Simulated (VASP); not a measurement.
# Ti3InC in VASP: further runs

Runs on Ti3InC. Level: PBEsol. Tasks: single point.

Program: VASP 6.6.1. These are calculated values, not measurements. Logs are shortened: lines on timing, memory, paths and dates and some standing lists are left out, and cuts for length are marked.

### 1 The cell of the first run

The structure is cubic, space group Pm-3m (No. 221). The conventional cell has a = 4.308 Å, b = 4.308 Å, c = 4.308 Å, α = 90.00°, β = 90.00°, γ = 90.00°. Within 2.9 Å of Ti (site symmetry 4/mmm) lie 2 C at 2.15 Å. Within 4.0 Å of In (site symmetry m-3m) lie 12 Ti at 3.05 Å and 8 C at 3.73 Å. Within 2.9 Å of C (site symmetry m-3m) lie 6 Ti at 2.15 Å.

### 2 Single point, PBEsol (15.99 Å³/atom)

The input, INCAR:

```
SYSTEM = Ti3InC
PREC = Accurate ; ENCUT = 520
EDIFF = 1E-6 ; ISMEAR = 0
SIGMA = 0.15 ; LREAL = .FALSE.
LASPH = .TRUE. ; NELM = 60
ALGO = Normal ; ISIF = 2
LWAVE = .FALSE. ; LCHARG = .FALSE.
GGA = PS ; NBANDS = 34
```

The input, KPOINTS:

```
Automatic mesh
0
G
  10 10 10
  0 0 0
```

The input, POSCAR:

```
Ti3InC
1.0
    4.3080613155      0.0000000000      0.0000000000
    0.0000000000      4.3080613155      0.0000000000
    0.0000000000      0.0000000000      4.3080613155
Ti In C
3 1 1
Direct
    0.5000000000      0.5000000000      0.0000000000
    0.5000000000      0.0000000000      0.5000000000
    0.0000000000      0.5000000000      0.5000000000
    0.0000000000      0.0000000000      0.0000000000
    0.5000000000      0.5000000000      0.5000000000
```

Potentials or basis: VASP PAW PBE potentials, release 64 (Ti_sv, In_d, C).

On the command line:

```
$ cat potpaw_PBE.64/Ti_sv/POTCAR potpaw_PBE.64/In_d/POTCAR potpaw_PBE.64/C/POTCAR > POTCAR
$ mpirun -np 1 vasp_std > vasp.out
```

OUTCAR:

```text
SYSTEM = Ti3InC
   PREC = Accurate
   ENCUT = 520
   EDIFF = 1E-6
   ISMEAR = 0
   LREAL = .FALSE.
   LASPH = .TRUE.
   NELM = 60
   ISIF = 2
   GGA = PS

 ion  position               nearest neighbor table
   1  0.500  0.500  0.000-   5 2.15   5 2.15   4 3.05   4 3.05   4 3.05   4 3.05
   2  0.500  0.000  0.500-   5 2.15   5 2.15   4 3.05   4 3.05   4 3.05   4 3.05
   3  0.000  0.500  0.500-   5 2.15   5 2.15   4 3.05   4 3.05   4 3.05   4 3.05
   4  0.000  0.000  0.000-   1 3.05   2 3.05   3 3.05   2 3.05   3 3.05   1 3.05   3 3.05   3 3.05
                             1 3.05   2 3.05   2 3.05   1 3.05
   5  0.500  0.500  0.500-   1 2.15   2 2.15   3 2.15   1 2.15   2 2.15   3 2.15

  LATTYP: Found a simple cubic cell.
 ALAT       =     4.3080613155

  Lattice vectors:

 A1 = (   4.3080613155,   0.0000000000,   0.0000000000)
 A2 = (   0.0000000000,   4.3080613155,   0.0000000000)
 A3 = (   0.0000000000,   0.0000000000,   4.3080613155)

Analysis of symmetry for initial positions (statically):
=====================================================================
 Subroutine PRICEL returns:
 Original cell was already a primitive cell.

 Routine SETGRP: Setting up the symmetry group for a
 simple cubic supercell.

 Subroutine GETGRP returns: Found 48 space group operations
 (whereof 48 operations were pure point group operations)
 out of a pool of 48 trial point group operations.

The static configuration has the point symmetry O_h .

Analysis of symmetry for dynamics (positions and initial velocities):
=====================================================================
 Subroutine PRICEL returns:
 Original cell was already a primitive cell.

 Routine SETGRP: Setting up the symmetry group for a
 simple cubic supercell.

 Subroutine GETGRP returns: Found 48 space group operations
 (whereof 48 operations were pure point group operations)
 out of a pool of 48 trial point group operations.

The dynamic configuration has the point symmetry O_h .

 Subroutine INISYM returns: Found 48 space group operations
 (whereof 48 operations are pure point group operations),
 and found     1 'primitive' translations

----------------------------------------------------------------------------------------

                                     Primitive cell

  volume of cell :      79.9550

  direct lattice vectors                    reciprocal lattice vectors
     4.308061315  0.000000000  0.000000000     0.232122973  0.000000000  0.000000000
     0.000000000  4.308061315  0.000000000     0.000000000  0.232122973  0.000000000
     0.000000000  0.000000000  4.308061315     0.000000000  0.000000000  0.232122973

  length of vectors
     4.308061315  4.308061315  4.308061315     0.232122973  0.232122973  0.232122973

  position of ions in fractional coordinates (direct lattice)
     0.500000000  0.500000000  0.000000000
     0.500000000  0.000000000  0.500000000
     0.000000000  0.500000000  0.500000000
     0.000000000  0.000000000  0.000000000
     0.500000000  0.500000000  0.500000000

  ion indices of the primitive-cell ions
   primitive index   ion index
                 1           1
                 2           2
                 3           3
                 4           4
                 5           5

----------------------------------------------------------------------------------------

 KPOINTS: Automatic mesh

Automatic generation of k-mesh.
 Grid dimensions read from file:
 generate k-points for:   10   10   10

 Generating k-lattice:

  Cartesian coordinates                     Fractional coordinates (reciprocal lattice)
     0.023212297  0.000000000  0.000000000     0.100000000  0.000000000  0.000000000
     0.000000000  0.023212297  0.000000000     0.000000000  0.100000000  0.000000000
     0.000000000  0.000000000  0.023212297     0.000000000  0.000000000  0.100000000

  Length of vectors
     0.023212297  0.023212297  0.023212297

  Shift w.r.t. Gamma in fractional coordinates (k-lattice)
     0.000000000  0.000000000  0.000000000

 Subroutine IBZKPT returns following result:
 ===========================================

 Found     56 irreducible k-points:

 Following reciprocal coordinates:
            Coordinates               Weight
  0.000000  0.000000  0.000000      1.000000
  0.100000  0.000000  0.000000      6.000000
  0.200000  0.000000  0.000000      6.000000
  0.300000  0.000000  0.000000      6.000000
  0.400000  0.000000  0.000000      6.000000
  0.500000  0.000000  0.000000      3.000000
[... 16 lines left out ...]
  0.200000  0.100000  0.100000     24.000000
  0.300000  0.100000  0.100000     24.000000
 [... further k-points ...]
   k-points           NKPTS =     56   k-points in BZ     NKDIM =     56   number of bands    NBANDS=     34
   number of dos      NEDOS =    301   number of ions     NIONS =      5
   total plane-waves  NPLWV =  32768
   dimension x,y,z NGX =    32 NGY =   32 NGZ =   32
   dimension x,y,z NGXF=    64 NGYF=   64 NGZF=   64
   ions per type =               3   1   1
   NGX,Y,Z   is equivalent  to a cutoff of  12.35, 12.35, 12.35 a.u.
   NGXF,Y,Z  is equivalent  to a cutoff of  24.70, 24.70, 24.70 a.u.
 SYSTEM =  Ti3InC
   PREC   = accura    normal or accurate (medium, high low for compatibility)
   ISTART =      0    job   : 0-new  1-cont  2-samecut
   ICHARG =      2    charge: 1-file 2-atom 10-const
   ISPIN  =      1    spin polarized calculation?
   LNONCOLLINEAR =      F non collinear calculations
   LSORBIT =      F    spin-orbit coupling
   LASPH  =      T    aspherical Exc in radial PAW
   ENCUT  =  520.0 eV  38.22 Ry    6.18 a.u.   8.01  8.01  8.01*2*pi/ulx,y,z
   NELM   =     60;   NELMIN=  2; NELMDL= -5     # of ELM steps
   EDIFF  = 0.1E-05   stopping-criterion for ELM
   LREAL  =      F    real-space projection
   EDIFFG = 0.1E-04   stopping-criterion for IOM
   NSW    =      0    number of steps for IOM
   IBRION =     -1    ionic relax: 0-MD 1-quasi-New 2-CG
   NFREE  =      0    steps in history (QN), initial steepest desc. (CG)
   ISIF   =      2    stress and relaxation
   ISYM   =      2    0-nonsym 1-usesym 2-fastsym
   POTIM  = 0.5000    time-step for ionic-motion
   TEBEG  =    0.0;   TEEND  =   0.0 temperature during run
   PSTRESS=    0.0 pullay stress
   NELECT =      53.0000    total number of electrons
   NUPDOWN=      -1.0000    fix difference up-down
   EMIN   =  10.00;   EMAX   =-10.00  energy-range for DOS
   EFERMI =   0.00;   METHOD = LEGACY
   ISMEAR =     0;   SIGMA  =   0.15  broadening in eV -4-tet -1-fermi 0-gaus
   EFERMI_NEDOS =   21; number of points for ismear=-14 and -15
   IALGO  =     38    algorithm
   IMIX   =      4    mixing-type and parameters
     AMIX     =   0.40;   BMIX     =  1.00
     AMIX_MAG =   1.60;   BMIX_MAG =  1.00
  volume/ion in A,a.u.               =      15.99       107.91
  Fermi-wavevector in a.u.,A,eV,Ry     =   1.427419  2.697431 27.722224  2.037526
  Thomas-Fermi vector in A             =   2.547591
   LORBIT       =      0    0 simple, 1 ext, 2 COOP (PROOUT), +10 PAW based schemes
   GGA     = PS    functional components
   LHFCALC =     F    Hartree Fock is set to
   AEXX    =    0.0000 exact exchange contribution
   IVDW    =     0    specifies the selected vdW correction
   LEPSILON=     F    determine dielectric tensor
   LRPA    =     F    only Hartree local field effects (RPA)
 non-spin polarized calculation
 Gauss-broadening in eV      SIGMA  =   0.15
  energy-cutoff  :      520.00
  volume of cell :       79.95
 maximum number of plane-waves:      2192
   NGX = 17   NGY = 17   NGZ = 17

 number of electron      52.9999992 magnetization

 Free energy of the ion-electron system (eV)
  ---------------------------------------------------
  ext. energy  EPLUGINS =         0.00000000
  ---------------------------------------------------
  free energy    TOTEN  =       -40.57641619 eV

  energy without entropy =      -40.53491078  energy(sigma->0) =      -40.55566348

 E-fermi :   8.6071     XC(G=0): -11.6570

 val. band max:        8.6004627656   @ k =   0.4000   0.4000   0.1000
 cond. band min:       8.6185619614   @ k =   0.5000   0.3000   0.1000
 fundamental gap:      0.0180991957
 Fermi energy:         8.6071128389

 k-point     1 :       0.0000    0.0000    0.0000
  band No.  band energies     occupation
      1     -48.3005      2.00000
      2     -48.2256      2.00000
      3     -48.2256      2.00000
      4     -24.7831      2.00000
      5     -24.7831      2.00000
      6     -24.7831      2.00000
[... 26 lines left out ...]
     33      10.9372      0.00000
     34      10.9372      0.00000

 k-point     2 :       0.1000    0.0000    0.0000
  band No.  band energies     occupation
      1     -48.2989      2.00000
      2     -48.2272      2.00000
      3     -48.2256      2.00000
      4     -24.7788      2.00000
      5     -24.7788      2.00000
      6     -24.7769      2.00000
[... 26 lines left out ...]
     33      11.2018      0.00000
     34      11.3314      0.00000

 k-point     3 :       0.2000    0.0000    0.0000
  band No.  band energies     occupation
      1     -48.2942      2.00000
      2     -48.2319      2.00000
      3     -48.2256      2.00000
      4     -24.7668      2.00000
      5     -24.7668      2.00000
      6     -24.7592      2.00000
[... 26 lines left out ...]
     33      10.9891      0.00000
     34      11.5010      0.00000

 k-point     4 :       0.3000    0.0000    0.0000
  band No.  band energies     occupation
      1     -48.2872      2.00000
      2     -48.2388      2.00000
      3     -48.2255      2.00000
      4     -24.7496      2.00000
      5     -24.7496      2.00000
      6     -24.7325      2.00000
[... 26 lines left out ...]
     33      10.7168      0.00000
     34      11.4788      0.00000

 k-point     5 :       0.4000    0.0000    0.0000
  band No.  band energies     occupation
      1     -48.2796      2.00000
      2     -48.2465      2.00000
      3     -48.2255      2.00000
      4     -24.7324      2.00000
      5     -24.7324      2.00000
      6     -24.7033      2.00000
[... 621 lines left out ...]
 k-point    22 :       0.1000    0.1000    0.1000
  band No.  band energies     occupation
      1     -48.2957      2.00000
      2     -48.2280      2.00000
      3     -48.2280      2.00000
      4     -24.7864      2.00000
      5     -24.7607      2.00000
      6     -24.7607      2.00000
[... 26 lines left out ...]
     33      11.0014      0.00000
     34      11.0110      0.00000

 k-point    23 :       0.2000    0.1000    0.1000
  band No.  band energies     occupation
      1     -48.2913      2.00000
      2     -48.2324      2.00000
      3     -48.2279      2.00000
      4     -24.7834      2.00000
      5     -24.7499      2.00000
      6     -24.7382      2.00000
[... 26 lines left out ...]
     33      10.7977      0.00000
     34      11.1710      0.00000

 k-point    24 :       0.3000    0.1000    0.1000
  band No.  band energies     occupation
      1     -48.2846      2.00000
      2     -48.2391      2.00000
      3     -48.2279      2.00000
      4     -24.7705      2.00000
      5     -24.7340      2.00000
      6     -24.7165      2.00000
[... 26 lines left out ...]
     33      10.6020      0.00000
     34      11.3109      0.00000

 [... further k-points ...]
[... 5 lines left out ...]
  --------------------------------------------------------------------------------------
  -------------------------------------------------------------------------------------
  Total       -5.1390691     -5.1390691     -5.1390691     -0.0000000     -0.0000000      0.0000000
  in kB     -102.9791753   -102.9791753   -102.9791753     -0.0000000     -0.0000000      0.0000000
  external PRESSURE =    -102.9791753 kB  Pullay stress =       0.0000000 kB

 VOLUME and BASIS-vectors are now :
 -----------------------------------------------------------------------------
  energy-cutoff  :      520.00
  volume of cell :       79.95
      direct lattice vectors                 reciprocal lattice vectors
     4.308061315  0.000000000  0.000000000     0.232122973  0.000000000  0.000000000
     0.000000000  4.308061315  0.000000000     0.000000000  0.232122973  0.000000000
     0.000000000  0.000000000  4.308061315     0.000000000  0.000000000  0.232122973

 POSITION                                       TOTAL-FORCE (eV/Angst)
 -----------------------------------------------------------------------------------
      2.15403      2.15403      0.00000         0.000000      0.000000      0.000000
      2.15403      0.00000      2.15403         0.000000      0.000000      0.000000
      0.00000      2.15403      2.15403         0.000000      0.000000      0.000000
      0.00000      0.00000      0.00000         0.000000      0.000000      0.000000
      2.15403      2.15403      2.15403         0.000000      0.000000      0.000000
 -----------------------------------------------------------------------------------
    total drift:                                0.000000     -0.000000     -0.000000

  FREE ENERGIE OF THE ION-ELECTRON SYSTEM (eV)
  ---------------------------------------------------
  free  energy   TOTEN  =       -40.5764161891 eV

  energy  without entropy=      -40.5349107775  energy(sigma->0) =      -40.55566348
```

It took 42 s on 1 thread of Intel Xeon 6975P-C (Granite Rapids), shared host; peak memory 0.27 GiB.

What came out:

```
Free energy            : -40.5764 eV
Pressure               : -10.3 GPa
Band gap on the k mesh : zero (an odd number of electrons rules out a gap without spin polarisation)
```

Caveat: the cell stands under tension; the PAW data sets were made with another functional, which shifts forces and pressure a little; spin-orbit coupling is left out, which moves the levels of the heavy elements.

### 3 Single point, PBEsol (16.58 Å³/atom)

This run uses another cell than the first one, of 16.58 Å³/atom.

The input, INCAR:

```
SYSTEM = Ti3InC
PREC     = Accurate       ! precision mode
ENCUT    = 520            ! plane-wave cutoff, eV
EDIFF    = 1E-7           ! SCF threshold, eV
ISMEAR   = 0              ! smearing method
SIGMA    = 0.15           ! smearing width, eV
LREAL    = .FALSE.        ! projectors in reciprocal space
LASPH    = .TRUE.         ! aspherical terms in the spheres
NELM     = 80             ! most SCF steps
ALGO     = Normal         ! electronic algorithm
ISIF     = 2              ! what is computed and relaxed
LWAVE    = .FALSE.        ! write WAVECAR
LCHARG   = .FALSE.        ! write CHGCAR
GGA      = PS             ! functional
NBANDS   = 34             ! bands
```

The input, KPOINTS:

```
regular mesh
0
G
  10 10 10
  0 0 0
```

Changes to POSCAR since step 2:

```diff
@@ -2,5 +2,5 @@
 1.0
-    4.3080613155      0.0000000000      0.0000000000
-    0.0000000000      4.3080613155      0.0000000000
-    0.0000000000      0.0000000000      4.3080613155
+    4.3605811026      0.0000000000      0.0000000000
+    0.0000000000      4.3605811026      0.0000000000
+    0.0000000000      0.0000000000      4.3605811026
 Ti In C
```

Potentials or basis: VASP PAW PBE potentials, release 64 (Ti_sv, In_d, C).

On the command line:

```
$ cat potpaw_PBE.64/Ti_sv/POTCAR potpaw_PBE.64/In_d/POTCAR potpaw_PBE.64/C/POTCAR > POTCAR
$ mpirun -np 1 vasp_std > vasp.out
```

Wall time 46 s (1 thread of Intel Xeon 6975P-C (Granite Rapids), shared host); peak memory 0.27 GiB.

It converged, with:

```
Free energy            : -40.3513 eV
Pressure               : -14.1 GPa
Band gap on the k mesh : zero (an odd number of electrons rules out a gap without spin polarisation)
```

Levels at points of the mesh, in eV from the Fermi level:
```csv
k point,band 25,band 26,band 27,band 28,band 29,band 30
"(0.00, 0.00, 0.00)",-1.19,-1.19,-1.19,1.23,1.23,1.23
"(0.50, 0.00, 0.00)",-1.44,-0.92,-0.29,0.43,0.79,1.18
"(0.50, 0.50, 0.00)",-1.47,0.17,0.17,0.28,0.28,1.02
"(0.50, 0.50, 0.50)",-1.63,0.24,0.24,0.24,0.30,0.30
```

Caveat: the cell stands under tension; the PAW data sets were made with another functional, which shifts forces and pressure a little; spin-orbit coupling is left out, which moves the levels of the heavy elements.

### 4 Single point, PBEsol (13.03 Å³/atom)

This run uses another cell than the first one, of 13.03 Å³/atom.

The input, INCAR:

```
SYSTEM = Ti3InC
PREC = Accurate
ENCUT = 520
EDIFF = 1E-6
ISMEAR = 0
SIGMA = 0.15
LREAL = .False.
LASPH = .True.
NELM = 80
ALGO = Normal
ISIF = 2
LWAVE = .False.
LCHARG = .False.
GGA = PS
NBANDS = 34
```

The input, KPOINTS:

```
Automatic mesh
0
Gamma
  10 10 10
  0 0 0
```

Changes to POSCAR since step 3:

```diff
@@ -2,5 +2,5 @@
 1.0
-    4.3605811026      0.0000000000      0.0000000000
-    0.0000000000      4.3605811026      0.0000000000
-    0.0000000000      0.0000000000      4.3605811026
+    3.9432173549      0.0000000000      0.0000000000
+    0.0000000000      3.9432173549      0.0000000000
+    0.0000000000      0.0000000000      4.1896684395
 Ti In C
```

On the command line:

```
$ cat potpaw_PBE.64/Ti_sv/POTCAR potpaw_PBE.64/In_d/POTCAR potpaw_PBE.64/C/POTCAR > POTCAR
$ mpirun -np 1 vasp_std > vasp.out
```

Run time: 1.9 min. Hardware: 1 thread of Intel Xeon 6975P-C (Granite Rapids), shared host; peak memory 0.35 GiB.

It converged, with:

```
Free energy            : -39.9356 eV
Pressure               : 27.4 GPa
Band gap on the k mesh : zero (an odd number of electrons rules out a gap without spin polarisation)
```

Stress tensor (GPa, compression positive):
```
34.17  0.00  0.00
 0.00 34.17  0.00
 0.00  0.00 13.77
```

Levels at points of the mesh, in eV from the Fermi level:
| k point | band 23 | band 24 | band 25 | band 26 | band 27 | band 28 | band 29 | band 30 | band 31 | band 32 |
| --- | --- | --- | --- | --- | --- | --- | --- | --- | --- | --- |
| (0.00, 0.00, 0.00) | -1.59 | -1.58 | -1.52 | -1.52 | -1.49 | 1.66 | 1.91 | 1.91 | 2.22 | 2.68 |
| (0.50, 0.00, 0.00) | -2.49 | -2.06 | -1.63 | -1.26 | -0.22 | 0.85 | 1.22 | 1.46 | 1.66 | 1.98 |
| (0.50, 0.50, 0.00) | -2.69 | -2.69 | -2.11 | 0.19 | 0.19 | 0.50 | 0.50 | 1.52 | 1.90 | 2.35 |
| (0.00, 0.00, 0.50) | -2.21 | -1.63 | -1.63 | -1.39 | -0.33 | 0.27 | 1.21 | 1.87 | 1.88 | 1.88 |
| (0.50, 0.00, 0.50) | -2.67 | -2.67 | -1.78 | 0.08 | 0.35 | 0.40 | 0.65 | 1.34 | 1.71 | 2.18 |
| (0.50, 0.50, 0.50) | -1.70 | -1.70 | -1.51 | 0.08 | 0.08 | 0.53 | 0.53 | 0.71 | 0.96 | 2.08 |

Caveat: the cell stands under pressure; the PAW data sets were made with another functional, which shifts forces and pressure a little; spin-orbit coupling is left out, which moves the levels of the heavy elements.

(Continued in part 2 of 2.)
